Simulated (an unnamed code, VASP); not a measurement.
**NaH in two plane-wave programs**

Aim: how closely do two programs agree when they are given the same cell, functional and k mesh? The cell is taken from a series of VASP runs on this material, whose earlier steps may have relaxed, scaled or displaced it; both programs get it as it stands.

Calculated with the unnamed code; plane waves, with VASP 6.6.1 beside it; elastic constants at PBEsol.

## (1) Starting point

It takes space group Fm-3m (No. 225, cubic). The conventional cell has a = 4.790 Å, b = 4.790 Å, c = 4.790 Å, α = 90.00°, β = 90.00°, γ = 90.00°. Nearest to Na lie 6 H at 2.40 Å. Nearest to H lie 6 Na at 2.40 Å. Farther neighbours are not listed.

Structure file:

```
Na H
1.0
     0.00000    2.39512    2.39512
     2.39512    0.00000    2.39512
     2.39512    2.39512    0.00000
Na H
1 1
Cartesian
  0.0000 0.0000 0.0000
  2.3951 2.3951 2.3951
```

## (2) VASP: elastic constants, PBEsol

Elastic constants are differences of stresses under small strains, so they test the stress and the mesh.

Lines of VASP's logs that name or quote its potential files are left out.

File INCAR:

```
SYSTEM = NaH
PREC = Accurate
ENCUT = 700
EDIFF = 1E-08
NELM = 100
ISMEAR = 0
SIGMA = 0.03
LREAL = .FALSE.
ALGO = Normal
GGA = PS
NBANDS = 10
LORBIT = 11
LWAVE = .FALSE.
LCHARG = .FALSE.
KPAR = 4
IBRION = 6
NFREE = 2
POTIM = 0.015
ISIF = 3
NSW = 1
```

File POSCAR:

```
NaH
1.0
    0.0000000000      2.3951173239      2.3951173239
    2.3951173239      0.0000000000      2.3951173239
    2.3951173239      2.3951173239      0.0000000000
Na H
1 1
Direct
    0.0000000000      0.0000000000      0.0000000000
    0.5000000000      0.5000000000      0.5000000000
```

File KPOINTS:

```
Automatic mesh
0
Gamma
10 10 10
0 0 0
```

Potentials, in the order of the species: Na_pv and H (PBE family, release 64).

The run is started by

```console
mpirun -np 4 vasp_std
```

Numbers of over 12 decimals in the logs are rounded to 6 here.

Log:

```text
[banner, memory and clock lines left out]
running    4 mpi-ranks, on    1 nodes
 distrk:  each k-point on    1 cores,    4 groups
 distr:  one band on    1 cores,    1 groups

 POSCAR found type information on POSCAR NaH
 POSCAR found :  2 types and       2 ions
|                                                                             |
|               ----> ADVICE to this user running VASP <----                  |
|                                                                             |
|     You enforced a specific xc type in the INCAR file but a different       |
|     [... a line on the potential file left out ...]
|     I HOPE YOU KNOW WHAT YOU ARE DOING!                                     |
|                                                                             |

 LDA part: xc-table for (Slater+PW92), standard interpolation
 POSCAR, INCAR and KPOINTS ok, starting setup
 FFT: planning ... GRIDC
 FFT: planning ... GRID_SOFT
 FFT: planning ... GRID
 WAVECAR not read
 entering main loop
       N       E                     dE             d eps       ncg     rms          rms(c)
DAV:   1     0.406492686125E+02    0.40649E+02   -0.54665E+03   942   0.106E+03
DAV:   2    -0.395435668604E+01   -0.44604E+02   -0.43893E+02   968   0.223E+02
DAV:   3    -0.545555506205E+01   -0.15012E+01   -0.14986E+01  1154   0.391E+01
DAV:   4    -0.546627775637E+01   -0.10723E-01   -0.10721E-01  1078   0.316E+00
DAV:   5    -0.546636425795E+01   -0.86502E-04   -0.86500E-04  1068   0.298E-01    0.293E+00
DAV:   6    -0.516709427955E+01    0.29927E+00   -0.30777E-01  1156   0.364E+00    0.136E+00
DAV:   7    -0.508437170860E+01    0.82723E-01   -0.27885E-01  1038   0.252E+00    0.321E-01
DAV:   8    -0.508674885395E+01   -0.23771E-02   -0.68510E-03  1050   0.109E+00    0.621E-02
DAV:   9    -0.508675854444E+01   -0.96905E-05   -0.64734E-04  1136   0.340E-01    0.172E-02
DAV:  10    -0.508674791736E+01    0.10627E-04   -0.35077E-05  1042   0.462E-02    0.283E-03
DAV:  11    -0.508674872493E+01   -0.80757E-06   -0.13266E-06  1080   0.735E-03    0.222E-03
DAV:  12    -0.508674867889E+01    0.46039E-07   -0.14827E-07  1038   0.260E-03    0.175E-04
DAV:  13    -0.508674867943E+01   -0.54035E-09   -0.65464E-09   846   0.575E-04
   1 F= -.50867487E+01 E0= -.50867487E+01  d E =-.991726E-29
[... from here on, the cycles between the ionic steps are left out ...]
   2 F= -.50859564E+01 E0= -.50859564E+01  d E =-.381877E-12
   3 F= -.50856762E+01 E0= -.50856762E+01  d E =-.761411E-29
   7 F= -.50856762E+01 E0= -.50856762E+01  d E =-.762396E-29
   8 F= -.50863149E+01 E0= -.50863149E+01  d E =-.363869E-28
   9 F= -.50863148E+01 E0= -.50863148E+01  d E =-.362662E-28
  10 F= -.50863152E+01 E0= -.50863152E+01  d E =-.364955E-28
  11 F= -.50863150E+01 E0= -.50863150E+01  d E =-.362260E-28
  12 F= -.50863154E+01 E0= -.50863154E+01  d E =-.371524E-28
  13 F= -.50863150E+01 E0= -.50863150E+01  d E =-.362833E-28
  14 F= -.50866374E+01 E0= -.50866374E+01  d E =-.739717E-29
  15 F= -.50866374E+01 E0= -.50866374E+01  d E =-.721748E-29
  16 F= -.50866389E+01 E0= -.50866389E+01  d E =-.736635E-29
 Finite differences progress:
  Degree of freedom:   8/  8
  Displacement:        1/  2
  Total:              15/ 16
 bond charge predicted
       N       E                     dE             d eps       ncg     rms          rms(c)
DAV:   1    -0.508692507987E+01   -0.28616E-03   -0.22481E-01  2080   0.184E+00    0.114E-01
DAV:   2    -0.508676923240E+01    0.15585E-03   -0.12218E-03  2258   0.231E-01    0.668E-02
DAV:   3    -0.508663784325E+01    0.13139E-03   -0.18761E-04  2182   0.564E-02    0.375E-03
DAV:   4    -0.508663857478E+01   -0.73153E-06   -0.21653E-06  2296   0.106E-02    0.243E-03
DAV:   5    -0.508663892457E+01   -0.34979E-06   -0.40339E-07  2250   0.373E-03    0.379E-04
DAV:   6    -0.508663891886E+01    0.57090E-08   -0.13224E-08  2250   0.776E-04
  17 F= -.50866389E+01 E0= -.50866389E+01  d E =-.740407E-29
 Finite differences progress:
  Degree of freedom:   8/  8
  Displacement:        2/  2
  Total:              16/ 16
```

From OUTCAR (step 2):

```text
ion  position               nearest neighbor table
   1  0.000  0.000  0.000-
   2  0.500  0.500  0.500-

  LATTYP: Found a face centered cubic cell.
 ALAT       =     4.7902346478

 Subroutine GETGRP returns: Found 48 space group operations
 (whereof 48 operations were pure point group operations)

The static configuration has the point symmetry O_h .

 Found     47 irreducible k-points:

   k-points           NKPTS =     47   k-points in BZ     NKDIM =     47   number of bands    NBANDS=     10

   dimension x,y,z NGX =    30 NGY =   30 NGZ =   30
   dimension x,y,z NGXF=    60 NGYF=   60 NGZF=   60

   ENCUT  =  700.0 eV  51.45 Ry    7.17 a.u.   7.31  7.31  7.31*2*pi/ulx,y,z

   NELECT =       8.0000    total number of electrons

 k-points in reciprocal lattice and weights: Automatic mesh
   0.00000000  0.00000000  0.00000000       0.001
   0.10000000  0.00000000  0.00000000       0.008
   0.20000000  0.00000000  0.00000000       0.008
   0.30000000  0.00000000  0.00000000       0.008
   0.40000000  0.00000000  0.00000000       0.008
   0.50000000  0.00000000  0.00000000       0.004
   0.10000000  0.10000000  0.00000000       0.006
   0.20000000  0.10000000  0.00000000       0.024
   0.30000000  0.10000000  0.00000000       0.024
[...]
-0.30000000  0.40000000  0.20000000       0.024
  -0.30000000  0.50000000  0.20000000       0.012

 average (electrostatic) potential at core
       1 -48.6719       2 -33.6669

 E-fermi :  -0.7984

 k-point     1 :       0.0000    0.0000    0.0000
  band No.  band energies     occupation
      1     -22.9640      2.00000
      2     -22.9640      2.00000
      3     -22.9640      2.00000
      4      -4.8091      2.00000
      5       9.6374      0.00000
      6      14.5829      0.00000
      7      14.5829      0.00000
      8      14.5839      0.00000
      9      15.5972      0.00000
    ...

 k-point     2 :       0.1000    0.0000    0.0000
  band No.  band energies     occupation
      1     -22.9743      2.00000
      2     -22.9653      2.00000
      3     -22.9652      2.00000
      4      -4.6307      2.00000
      5       9.0323      0.00000
      6      12.4428      0.00000
      7      13.9978      0.00000
      8      13.9985      0.00000
      9      16.3096      0.00000
    ...

 k-point     3 :       0.2000    0.0000    0.0000
  band No.  band energies     occupation
      1     -23.0010      2.00000
      2     -22.9684      2.00000
      3     -22.9684      2.00000
      4      -4.1119      2.00000
      5       7.2917      0.00000
      6      10.9468      0.00000
      7      13.2969      0.00000
      8      13.2975      0.00000
      9      16.7546      0.00000
    ...

  Total        0.0076746      0.0062642      0.0062642      0.0000000      0.0000000      0.0000000
  in kB        0.4474608      0.3652288      0.3652288      0.0000000      0.0000000      0.0000000
  external PRESSURE =       0.3926395 kB  Pullay stress =       0.0000000 kB

  energy-cutoff  :      700.00
  volume of cell :       27.48
      direct lattice vectors                 reciprocal lattice vectors
     0.000000000  2.395117324  2.395117324    -0.208758041  0.208758041  0.208758041
     2.395117324  0.000000000  2.395117324     0.208758041 -0.208758041  0.208758041
     2.395117324  2.395117324  0.000000000     0.208758041  0.208758041 -0.208758041

 POSITION                                       TOTAL-FORCE (eV/Angst)
 -----------------------------------------------------------------------------------
      0.00000      0.00000      0.00000        -0.014629      0.000000      0.000000
      2.38012      2.39512      2.39512         0.014629      0.000000      0.000000
 -----------------------------------------------------------------------------------
    total drift:                                0.000048      0.000000      0.000000

  FREE ENERGIE OF THE ION-ELECTRON SYSTEM (eV)
  ---------------------------------------------------
  free  energy   TOTEN  =        -5.0866389189 eV

  energy  without entropy=       -5.0866389189  energy(sigma->0) =       -5.08663892

  SYMMETRIZED ELASTIC MODULI (kBar)
 Direction    XX          YY          ZZ          XY          YZ          ZX
 --------------------------------------------------------------------------------
 XX         482.7892    123.6890    123.6890      0.0000     -0.0000      0.0000
 YY         123.6890    482.7892    123.6890     -0.0000      0.0000      0.0000
 ZZ         123.6890    123.6890    482.7892     -0.0000     -0.0000     -0.0000
 XY           0.0000     -0.0000     -0.0000    225.7157     -0.0000      0.0000
 YZ          -0.0000      0.0000     -0.0000     -0.0000    225.7157      0.0000
 ZX           0.0000      0.0000     -0.0000      0.0000      0.0000    225.7157
 --------------------------------------------------------------------------------

 Eigenvectors and eigenvalues of the dynamical matrix
 ----------------------------------------------------

   1 f  =   15.770681 THz    99.090111 2PiTHz  526.053293 cm-1    65.222266 meV
             X         Y         Z           dx          dy          dz
      0.000000  0.000000  0.000000     0.000000    0.204858    0.000000
      2.395117  2.395117  2.395117     0.000000   -0.978792    0.000000

   2 f  =   15.770681 THz    99.090111 2PiTHz  526.053293 cm-1    65.222266 meV
             X         Y         Z           dx          dy          dz
      0.000000  0.000000  0.000000    -0.204858    0.000000    0.000000
      2.395117  2.395117  2.395117     0.978792    0.000000    0.000000

   3 f  =   15.770681 THz    99.090111 2PiTHz  526.053293 cm-1    65.222266 meV
             X         Y         Z           dx          dy          dz
      0.000000  0.000000  0.000000     0.000000    0.000000   -0.204858
      2.395117  2.395117  2.395117     0.000000    0.000000    0.978792

   4 f/i=    0.011137 THz     0.069978 2PiTHz    0.371500 cm-1     0.046060 meV
             X         Y         Z           dx          dy          dz
      0.000000  0.000000  0.000000     0.000000   -0.978792    0.000000
      2.395117  2.395117  2.395117     0.000000   -0.204858    0.000000

   5 f/i=    0.011137 THz     0.069978 2PiTHz    0.371500 cm-1     0.046060 meV
             X         Y         Z           dx          dy          dz
      0.000000  0.000000  0.000000     0.978792    0.000000    0.000000
      2.395117  2.395117  2.395117     0.204858    0.000000    0.000000

   6 f/i=    0.011137 THz     0.069978 2PiTHz    0.371500 cm-1     0.046060 meV
             X         Y         Z           dx          dy          dz
      0.000000  0.000000  0.000000     0.000000    0.000000    0.978792
      2.395117  2.395117  2.395117     0.000000    0.000000    0.204858

 ELASTIC MODULI CONTR FROM IONIC RELAXATION (kBar)
 Direction    XX          YY          ZZ          XY          YZ          ZX
 --------------------------------------------------------------------------------
 XX           0.0000      0.0000      0.0000      0.0000      0.0000      0.0000
 YY           0.0000      0.0000      0.0000      0.0000      0.0000      0.0000
 ZZ           0.0000      0.0000      0.0000      0.0000      0.0000      0.0000
 XY           0.0000      0.0000      0.0000      0.0000      0.0000      0.0000
 YZ           0.0000      0.0000      0.0000      0.0000      0.0000      0.0000
 ZX           0.0000      0.0000      0.0000      0.0000      0.0000      0.0000
 --------------------------------------------------------------------------------

 TOTAL ELASTIC MODULI (kBar)
 Direction    XX          YY          ZZ          XY          YZ          ZX
 --------------------------------------------------------------------------------
 XX         482.7892    123.6890    123.6890      0.0000     -0.0000      0.0000
 YY         123.6890    482.7892    123.6890     -0.0000      0.0000      0.0000
 ZZ         123.6890    123.6890    482.7892     -0.0000     -0.0000     -0.0000
 XY           0.0000     -0.0000     -0.0000    225.7157     -0.0000      0.0000
 YZ          -0.0000      0.0000     -0.0000     -0.0000    225.7157      0.0000
 ZX           0.0000      0.0000     -0.0000      0.0000      0.0000    225.7157
 --------------------------------------------------------------------------------

 total charge
# of ion       s       p       d       tot
------------------------------------------
    1        0.064   5.992   0.000   6.056
    2        0.503   0.001   0.000   0.504
--------------------------------------------------
tot          0.567   5.993   0.000   6.559

[... 3 further parts left out ...]
```

[end of part 1 of 2]

[Lines on the potential files, build, host, timing and source positions are cut from VASP's logs without a mark.]

[Logs are printed without paths, hosts, clocks, repeated set-up lines and the standing remarks that a program may print on its own settings, such as how far it seeks lower states.]

[Hosts, paths, dates, database ids (printed as entryN), source tags and the programs' standing remarks are cut or masked in the printed files.]
